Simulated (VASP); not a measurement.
## VASP 6.6.1 run: TlF

INCAR

```
GGA = PE
LCHARG = .FALSE.
NELECT = 19.5
IBRION = -1
LREAL = .FALSE.
PREC = Accurate
SIGMA = 0.02
ISYM = 1
NBANDS = 17
EDIFF = 1E-7
ISIF = 2
ISMEAR = -1
NSW = 0
ENCUT = 520
NELM = 120
LASPH = .TRUE.
LWAVE = .FALSE.
```

KPOINTS

```
KPOINTS created by Atomic Simulation Environment
0
Gamma
8 8 8
0 0 0
```

POSCAR

```
Tl F
 1.0000000000000000
     0.0272879304000000    2.7563566042000001    2.7563566042000001
     2.7563566042000001    0.0272879304000000    2.7563566042000001
     2.7836445346000001    2.7836445346000001    0.0000000000000000
 Tl  F
   1   1
Cartesian
  0.0000000000000000  0.0000000000000000  0.0000000000000000
  2.7836445346000001  2.7836445346000001  2.7563566042000001
```

The recommended PBE PAW datasets give the neutral cell 20 valence electrons.

Command

```
mpirun -np 1 vasp_std
```

Q: How does this run end, and what does it give?

A: It converged. Results: pressure -18.1 GPa.

OSZICAR

```
N       E                     dE             d eps       ncg     rms          rms(c)
DAV:   1     0.942737679328E+02    0.94274E+02   -0.10159E+04  3398   0.102E+03
DAV:   2    -0.661949931060E+01   -0.10089E+03   -0.97494E+02  3715   0.254E+02
DAV:   3    -0.926604769699E+01   -0.26465E+01   -0.26325E+01  3977   0.382E+01
DAV:   4    -0.927849553456E+01   -0.12448E-01   -0.12447E-01  4096   0.288E+00
DAV:   5    -0.927860458154E+01   -0.10905E-03   -0.10905E-03  4032   0.268E-01    0.552E+00
DAV:   6    -0.855874889885E+01    0.71986E+00   -0.34730E+00  3318   0.167E+01    0.361E+00
DAV:   7    -0.850639474760E+01    0.52354E-01   -0.38577E-01  3370   0.415E+00    0.158E+00
DAV:   8    -0.848989213674E+01    0.16503E-01   -0.64214E-02  3440   0.221E+00    0.291E-01
DAV:   9    -0.848961069659E+01    0.28144E-03   -0.15360E-03  3951   0.268E-01    0.905E-02
DAV:  10    -0.848998665675E+01   -0.37596E-03   -0.31120E-04  3312   0.125E-01    0.264E-02
DAV:  11    -0.848997992895E+01    0.67278E-05   -0.10273E-05  4064   0.228E-02    0.946E-03
DAV:  12    -0.848998138037E+01   -0.14514E-05   -0.20496E-06  3425   0.919E-03    0.466E-03
DAV:  13    -0.848998139184E+01   -0.11470E-07   -0.79676E-07  3619   0.611E-03
   1 F= -.84899814E+01 E0= -.84888902E+01  d E =-.218241E-02
```

The cell is charged and sits in a uniform background.

On sound settings PBE gives a gap of 1.90 eV on its mesh and a pressure of 3.4 GPa for the intended cell.

Run time: the VASP run behind this (2 atoms in its input) took 51 s of wall time on one MPI rank of Intel Xeon Platinum 8488C. The host was shared, so the time is rough.
